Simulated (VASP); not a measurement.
# ZrTiS4 (P-3m1) in VASP: a series of runs

ZrTiS4 is run at these levels: PBEsol; tasks: single point.

All numbers are computed with VASP 6.6.1; they aren't measurements. Logs are shortened: lines on timing, memory, paths and dates and some standing lists are left out, and cuts for length are marked.

## (1) The cell of the first run

It takes space group P-3m1 (No. 164, trigonal). Conventional cell: a = 3.473 Å, b = 3.473 Å, c = 11.959 Å, α = 90.00°, β = 90.00°, γ = 120.00°. Zr (site symmetry -3m) has 6 S at 2.49 Å within 3.3 Å. Within 3.2 Å of Ti (site symmetry -3m) lie 6 S at 2.40 Å. S (site symmetry 3m) has 3 Ti at 2.40 Å within 3.2 Å. Within 3.3 Å of S (site symmetry 3m) lie 3 Zr at 2.49 Å.

## (2) Single point, PBEsol

The input, INCAR:

```
SYSTEM = ZrTiS4
ALGO = Normal ; EDIFF = 1E-6
ENCUT = 520 ; GGA = PS
ISIF = 2 ; ISMEAR = 0
LASPH = .TRUE. ; LCHARG = .TRUE.
LELF = .TRUE. ; LREAL = .FALSE.
LVHAR = .TRUE. ; LWAVE = .FALSE.
NBANDS = 33 ; NELM = 60
PREC = Accurate ; SIGMA = 0.01
```

The input, KPOINTS:

```
k-points
0
G
  6 6 2
  0 0 0
```

The input, POSCAR:

```
ZrTiS4
1.0
    3.4726711979      0.0000000000      0.0000000000
   -1.7363355990      3.0074216618      0.0000000000
    0.0000000000      0.0000000000     11.9587187859
Zr Ti S
1 1 4
Direct
    0.0000000000      0.0000000000      0.5000000000
    0.0000000000      0.0000000000      0.0000000000
    0.6666666667      0.3333333333      0.8897570000
    0.6666666667      0.3333333333      0.3766410000
    0.3333333333      0.6666666667      0.6233590000
    0.3333333333      0.6666666667      0.1102430000
```

Potentials or basis: VASP PAW PBE potentials, release 64 (Zr_sv, Ti_sv, S).

Started as:

```
> cat potpaw_PBE.64/Zr_sv/POTCAR potpaw_PBE.64/Ti_sv/POTCAR potpaw_PBE.64/S/POTCAR > POTCAR
> mpirun -np 1 vasp_std > vasp.out
```

OUTCAR:

```text
SYSTEM = ZrTiS4
   EDIFF = 1E-6
   ENCUT = 520
   GGA = PS
   ISIF = 2
   ISMEAR = 0
   LASPH = .TRUE.
   LREAL = .FALSE.
   NELM = 60
   PREC = Accurate

 ion  position               nearest neighbor table
   1  0.000  0.000  0.500-   4 2.49   5 2.49   4 2.49   5 2.49   4 2.49   5 2.49
   2  0.000  0.000  0.000-   3 2.40   6 2.40   3 2.40   6 2.40   3 2.40   6 2.40
   3  0.667  0.333  0.890-   2 2.40   2 2.40   2 2.40
   4  0.667  0.333  0.377-   1 2.49   1 2.49   1 2.49
   5  0.333  0.667  0.623-   1 2.49   1 2.49   1 2.49
   6  0.333  0.667  0.110-   2 2.40   2 2.40   2 2.40

  LATTYP: Found a hexagonal cell.
 ALAT       =     3.4726711979
 C/A-ratio  =     3.4436657272

  Lattice vectors:

 A1 = (   3.4726711979,   0.0000000000,   0.0000000000)
 A2 = (  -1.7363355990,   3.0074216618,   0.0000000000)
 A3 = (   0.0000000000,   0.0000000000,  11.9587187859)

Analysis of symmetry for initial positions (statically):
=====================================================================
 Subroutine PRICEL returns:
 Original cell was already a primitive cell.

 Routine SETGRP: Setting up the symmetry group for a
 hexagonal supercell.

 Subroutine GETGRP returns: Found 12 space group operations
 (whereof 12 operations were pure point group operations)
 out of a pool of 24 trial point group operations.

The static configuration has the point symmetry D_3d.

Analysis of symmetry for dynamics (positions and initial velocities):
=====================================================================
 Subroutine PRICEL returns:
 Original cell was already a primitive cell.

 Routine SETGRP: Setting up the symmetry group for a
 hexagonal supercell.

 Subroutine GETGRP returns: Found 12 space group operations
 (whereof 12 operations were pure point group operations)
 out of a pool of 24 trial point group operations.

The dynamic configuration has the point symmetry D_3d.

 Subroutine INISYM returns: Found 12 space group operations
 (whereof 12 operations are pure point group operations),
 and found     1 'primitive' translations

----------------------------------------------------------------------------------------

                                     Primitive cell

  volume of cell :     124.8943

  direct lattice vectors                    reciprocal lattice vectors
     3.472671198  0.000000000  0.000000000     0.287962765  0.166255370  0.000000000
    -1.736335599  3.007421662  0.000000000     0.000000000  0.332510739  0.000000000
     0.000000000  0.000000000 11.958718786     0.000000000  0.000000000  0.083620998

  length of vectors
     3.472671198  3.472671359 11.958718786     0.332510755  0.332510739  0.083620998

  position of ions in fractional coordinates (direct lattice)
     0.000000000  0.000000000  0.500000000
     0.000000000  0.000000000  0.000000000
     0.666666667  0.333333333  0.889757000
     0.666666667  0.333333333  0.376641000
     0.333333333  0.666666667  0.623359000
     0.333333333  0.666666667  0.110243000

  ion indices of the primitive-cell ions
   primitive index   ion index
                 1           1
                 2           2
                 3           3
                 4           4
                 5           5
                 6           6

----------------------------------------------------------------------------------------

 KPOINTS: k-points

Automatic generation of k-mesh.
 Grid dimensions read from file:
 generate k-points for:    6    6    2

 Generating k-lattice:

  Cartesian coordinates                     Fractional coordinates (reciprocal lattice)
     0.047993794  0.027709228  0.000000000     0.166666667  0.000000000  0.000000000
     0.000000000  0.055418457  0.000000000     0.000000000  0.166666667  0.000000000
     0.000000000  0.000000000  0.041810499     0.000000000  0.000000000  0.500000000

  Length of vectors
     0.055418459  0.055418457  0.041810499

  Shift w.r.t. Gamma in fractional coordinates (k-lattice)
     0.000000000  0.000000000  0.000000000

 Subroutine IBZKPT returns following result:
 ===========================================

 Found     14 irreducible k-points:

 Following reciprocal coordinates:
            Coordinates               Weight
  0.000000  0.000000  0.000000      1.000000
  0.166667 -0.000000  0.000000      6.000000
  0.333333  0.000000  0.000000      6.000000
  0.500000 -0.000000  0.000000      3.000000
  0.166667  0.166667  0.000000      6.000000
  0.333333  0.166667  0.000000     12.000000
  0.333333  0.333333  0.000000      2.000000
  0.000000  0.000000  0.500000      1.000000
  0.166667 -0.000000  0.500000      6.000000
  0.333333  0.000000  0.500000      6.000000
  0.500000 -0.000000  0.500000      3.000000
  0.166667  0.166667  0.500000      6.000000
  0.333333  0.166667  0.500000     12.000000
  0.333333  0.333333  0.500000      2.000000
   k-points           NKPTS =     14   k-points in BZ     NKDIM =     14   number of bands    NBANDS=     33
   number of dos      NEDOS =    301   number of ions     NIONS =      6
   total plane-waves  NPLWV =  70560
   dimension x,y,z NGX =    28 NGY =   28 NGZ =   90
   dimension x,y,z NGXF=    56 NGYF=   56 NGZF=  180
   ions per type =               1   1   4
   NGX,Y,Z   is equivalent  to a cutoff of  13.40, 13.40, 12.51 a.u.
   NGXF,Y,Z  is equivalent  to a cutoff of  26.81, 26.81, 25.02 a.u.
 SYSTEM =  ZrTiS4
   PREC   = accura    normal or accurate (medium, high low for compatibility)
   ISTART =      0    job   : 0-new  1-cont  2-samecut
   ICHARG =      2    charge: 1-file 2-atom 10-const
   ISPIN  =      1    spin polarized calculation?
   LNONCOLLINEAR =      F non collinear calculations
   LSORBIT =      F    spin-orbit coupling
   LASPH  =      T    aspherical Exc in radial PAW
   ENCUT  =  520.0 eV  38.22 Ry    6.18 a.u.   6.46  6.46 22.24*2*pi/ulx,y,z
   NELM   =     60;   NELMIN=  2; NELMDL= -5     # of ELM steps
   EDIFF  = 0.1E-05   stopping-criterion for ELM
   LREAL  =      F    real-space projection
   EDIFFG = 0.1E-04   stopping-criterion for IOM
   NSW    =      0    number of steps for IOM
   IBRION =     -1    ionic relax: 0-MD 1-quasi-New 2-CG
   NFREE  =      0    steps in history (QN), initial steepest desc. (CG)
   ISIF   =      2    stress and relaxation
   ISYM   =      2    0-nonsym 1-usesym 2-fastsym
   POTIM  = 0.5000    time-step for ionic-motion
   TEBEG  =    0.0;   TEEND  =   0.0 temperature during run
   PSTRESS=    0.0 pullay stress
   NELECT =      48.0000    total number of electrons
   NUPDOWN=      -1.0000    fix difference up-down
   EMIN   =  10.00;   EMAX   =-10.00  energy-range for DOS
   EFERMI =   0.00;   METHOD = LEGACY
   ISMEAR =     0;   SIGMA  =   0.01  broadening in eV -4-tet -1-fermi 0-gaus
   EFERMI_NEDOS =   21; number of points for ismear=-14 and -15
   IALGO  =     38    algorithm
   IMIX   =      4    mixing-type and parameters
     AMIX     =   0.40;   BMIX     =  1.00
     AMIX_MAG =   1.60;   BMIX_MAG =  1.00
  volume/ion in A,a.u.               =      20.82       140.47
  Fermi-wavevector in a.u.,A,eV,Ry     =   1.190258  2.249261 19.275559  1.416714
  Thomas-Fermi vector in A             =   2.326347
   LORBIT       =      0    0 simple, 1 ext, 2 COOP (PROOUT), +10 PAW based schemes
   GGA     = PS    functional components
   LHFCALC =     F    Hartree Fock is set to
   AEXX    =    0.0000 exact exchange contribution
   IVDW    =     0    specifies the selected vdW correction
   LEPSILON=     F    determine dielectric tensor
   LRPA    =     F    only Hartree local field effects (RPA)
 non-spin polarized calculation
 Gauss-broadening in eV      SIGMA  =   0.01
  energy-cutoff  :      520.00
  volume of cell :      124.89
 maximum number of plane-waves:      3404
 NGX is ok and might be reduce to    28
   NGX = 13   NGY = 13   NGZ = 45

 number of electron      48.0000000 magnetization

 Free energy of the ion-electron system (eV)
  ---------------------------------------------------
  ext. energy  EPLUGINS =         0.00000000
  ---------------------------------------------------
  free energy    TOTEN  =       -43.36433262 eV

  energy without entropy =      -43.36433262  energy(sigma->0) =      -43.36433262

 E-fermi :   5.0026     XC(G=0):  -9.9294

 val. band max:        4.9594028625   @ k =   0.0000   0.0000   0.0000
 cond. band min:       5.2273342721   @ k =   0.5000  -0.0000   0.0000
 fundamental gap:      0.2679314096
 Fermi energy:         5.0026290169

 k-point     1 :       0.0000    0.0000    0.0000
  band No.  band energies     occupation
      1     -52.4134      2.00000
      2     -43.6783      2.00000
      3     -28.7650      2.00000
      4     -28.7020      2.00000
      5     -28.7020      2.00000
      6     -21.8965      2.00000
[... 25 lines left out ...]
     32       8.9343      0.00000
     33      10.2250      0.00000

 k-point     2 :       0.1667   -0.0000    0.0000
  band No.  band energies     occupation
      1     -52.4109      2.00000
      2     -43.6680      2.00000
      3     -28.7595      2.00000
      4     -28.7315      2.00000
      5     -28.7086      2.00000
      6     -21.8683      2.00000
[... 25 lines left out ...]
     32       8.6980      0.00000
     33       9.5500      0.00000

 k-point     3 :       0.3333    0.0000    0.0000
  band No.  band energies     occupation
      1     -52.4059      2.00000
      2     -43.6472      2.00000
      3     -28.7901      2.00000
      4     -28.7481      2.00000
      5     -28.7219      2.00000
      6     -21.9863      2.00000
[... 25 lines left out ...]
     32       8.8079      0.00000
     33      10.4504      0.00000

 k-point     4 :       0.5000   -0.0000    0.0000
  band No.  band energies     occupation
      1     -52.4034      2.00000
      2     -43.6368      2.00000
      3     -28.8190      2.00000
      4     -28.7425      2.00000
      5     -28.7285      2.00000
      6     -22.1000      2.00000
[... 313 lines left out ...]
     32       8.8001      0.00000
     33       9.5941      0.00000

 k-point    13 :       0.3333    0.1667    0.5000
  band No.  band energies     occupation
      1     -52.4034      2.00000
      2     -43.6368      2.00000
      3     -28.8037      2.00000
      4     -28.7446      2.00000
      5     -28.7419      2.00000
      6     -22.0387      2.00000
[... 25 lines left out ...]
     32       8.9734      0.00000
     33       9.9804      0.00000

 k-point    14 :       0.3333    0.3333    0.5000
  band No.  band energies     occupation
      1     -52.4021      2.00000
      2     -43.6315      2.00000
      3     -28.7827      2.00000
      4     -28.7827      2.00000
      5     -28.7399      2.00000
      6     -21.9524      2.00000
[... 25 lines left out ...]
     32       8.5103      0.00000
     33      10.5059      0.00000

------------------------ aborting loop because EDIFF is reached ----------------------------------------

  FORCE on cell =-STRESS in cart. coord.  units (eV):
  Direction    XX          YY          ZZ          XY          YZ          ZX
  --------------------------------------------------------------------------------------
  -------------------------------------------------------------------------------------
  Total        3.5676632      3.5676637      3.2041215     -0.0000000      0.0000000     -0.0000000
  in kB       45.7669314     45.7669370     41.1033207     -0.0000000      0.0000000     -0.0000000
  external PRESSURE =      44.2123964 kB  Pullay stress =       0.0000000 kB

 VOLUME and BASIS-vectors are now :
 -----------------------------------------------------------------------------
  energy-cutoff  :      520.00
  volume of cell :      124.89
      direct lattice vectors                 reciprocal lattice vectors
     3.472671198  0.000000000  0.000000000     0.287962765  0.166255370  0.000000000
    -1.736335599  3.007421662  0.000000000     0.000000000  0.332510739  0.000000000
     0.000000000  0.000000000 11.958718786     0.000000000  0.000000000  0.083620998

 POSITION                                       TOTAL-FORCE (eV/Angst)
 -----------------------------------------------------------------------------------
      0.00000      0.00000      5.97936         0.000000     -0.000000     -0.000000
      0.00000      0.00000      0.00000         0.000000     -0.000000     -0.000000
      1.73634      1.00247     10.64035        -0.000000     -0.000000     -0.656732
      1.73634      1.00247      4.50414         0.000000      0.000000     -0.699413
     -0.00000      2.00495      7.45457         0.000000     -0.000000      0.699413
     -0.00000      2.00495      1.31837        -0.000000      0.000000      0.656732
 -----------------------------------------------------------------------------------
    total drift:                                0.000000      0.000000      0.000000

  FREE ENERGIE OF THE ION-ELECTRON SYSTEM (eV)
  ---------------------------------------------------
  free  energy   TOTEN  =       -43.3643326240 eV

  energy  without entropy=      -43.3643326240  energy(sigma->0) =      -43.36433262
```

Wall time 2.8 min (1 thread of AMD EPYC 7R13, shared host); peak memory 0.24 GiB.

What came out:

- Free energy: -43.3643 eV
- Pressure: 4.4 GPa
- Largest force: 0.699 eV/Å
- Band gap on the k mesh: 0.27 eV, indirect (least direct gap 0.43 eV)

Forces in eV/Å, atoms in the order of the input:
```
Zr   0.000  0.000  0.000
Ti   0.000  0.000  0.000
S    0.000  0.000 -0.657
S    0.000  0.000 -0.699
S    0.000  0.000  0.699
S    0.000  0.000  0.657
```

Stress tensor (GPa, compression positive):
```
4.58 0.00 0.00
0.00 4.58 0.00
0.00 0.00 4.11
```

Caveat: the PAW data sets were made with another functional, which shifts forces and pressure a little; this functional lacks dispersion, which binds the layers, so the pressure and a relaxed spacing across them are unreliable.

## (3) Single point, PBEsol

This run uses another cell than the first one, of 21.42 Å³/atom, 1.029 times its volume.

The input, INCAR:

```
ALGO     = Normal         # electronic algorithm
EDIFF    = 1E-6           # SCF threshold, eV
ENCUT    = 520            # plane-wave cutoff, eV
GGA      = PS             # functional
ISIF     = 2              # what is computed and relaxed
ISMEAR   = 0              # smearing method
LASPH    = True           # aspherical terms in the spheres
LCHARG   = False          # write CHGCAR
LREAL    = False          # projectors in reciprocal space
LWAVE    = False          # write WAVECAR
NBANDS   = 33             # bands
NELM     = 80             # most SCF steps
PREC     = Accurate       # precision mode
SIGMA    = 0.01           # smearing width, eV
```

The input, KPOINTS:

```
k-points
0
Gamma
  6 6 2
```

Edit POSCAR of step 2 so:

```diff
@@ -2,5 +2,5 @@
 1.0
-    3.4726711979      0.0000000000      0.0000000000
-   -1.7363355990      3.0074216618      0.0000000000
-    0.0000000000      0.0000000000     11.9587187859
+    3.5059045205      0.0000000000      0.0000000000
+   -1.7529522603      3.0362025653      0.0000000000
+    0.0000000000      0.0000000000     12.0731632400
 Zr Ti S
```

Potentials or basis: VASP PAW PBE potentials, release 64 (Zr_sv, Ti_sv, S).

Started as:

```
> cat potpaw_PBE.64/Zr_sv/POTCAR potpaw_PBE.64/Ti_sv/POTCAR potpaw_PBE.64/S/POTCAR > POTCAR
> mpirun -np 1 vasp_std > vasp.out
```

Run time: 2.6 min. Hardware: 1 thread of AMD EPYC 7R13, shared host; peak memory 0.24 GiB.

It converged, with:

```yaml
Free_energy: -43.4306 eV
Pressure: 1.4 GPa
Largest_force: 0.320 eV/Å
Band_gap_on_the_k_mesh: 0.31 eV, indirect (least direct gap 0.45 eV)
```

Forces on the atoms (eV/Å):
```
Zr   0.000  0.000  0.000
Ti   0.000  0.000  0.000
S    0.000  0.000 -0.320
S    0.000  0.000 -0.293
S    0.000  0.000  0.293
S    0.000  0.000  0.320
```

Levels at points of the mesh, in eV from the valence-band top:
```tsv
k point	band 21	band 22	band 23	band 24	band 25	band 26	band 27	band 28
(0.00, 0.00, 0.00)	-0.10	-0.10	0.00	0.00	0.45	0.45	1.36	1.49
(0.50, 0.00, 0.00)	-2.04	-1.53	-1.16	-1.03	0.31	0.59	1.38	1.65
(0.00, 0.00, 0.50)	-0.08	-0.08	-0.02	-0.02	0.45	0.45	1.49	1.49
(0.50, 0.00, 0.50)	-1.60	-1.59	-1.51	-1.04	0.40	0.56	1.38	1.65
```

Caveat: the PAW data sets were made with another functional, which shifts forces and pressure a little; this functional lacks dispersion, which binds the layers, so the pressure and a relaxed spacing across them are unreliable.
